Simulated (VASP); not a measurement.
Cost and result of VASP (PAW) for the bulk modulus of TiN (rock salt). Static lattice, third-order Birch-Murnaghan fit over five volumes. The cost counts the five points of the equation of state, with the same mesh and cut-off at every level. With PBE it took about 5 core-minutes. Times come from single runs on busy shared machines, so they are rough: good to a factor of about 2.

Measured: 288 GPa (as given by V. Krasnenko et al., Solid State Sciences (2013), arXiv:1306.3139).

```
level     k-mesh  cut-off (eV)  bulk modulus (GPa)  error (%)         cost over PBE
------  --------  ------------  ------------------  ---------  --------------------
LDA     15×15×15           520                 317      +10.1  within a factor of 2
PBEsol  15×15×15           520                 298       +3.5  within a factor of 2
PBE     15×15×15           520                 275       -4.3             reference
r2SCAN  15×15×15           520                 293       +1.7         about 3 times
SCAN    15×15×15           520                 [?]        [?]                   [?]
```

SCAN's energies and stresses don't quite agree in these runs, so its bulk modulus, fitted to the energies, is good only to a few per cent, and its small error against experiment shouldn't be ranked against those of the other levels.

Some entries are withheld; supply them.

- SCAN, bulk modulus (GPa): 296
- SCAN, error (%): +2.9
- SCAN, cost over PBE: about 4 times

Left out are levels that failed, ran on another kind of processor or have no fit band path; at most nine are shown.

The compound is TiN in the rock salt structure.
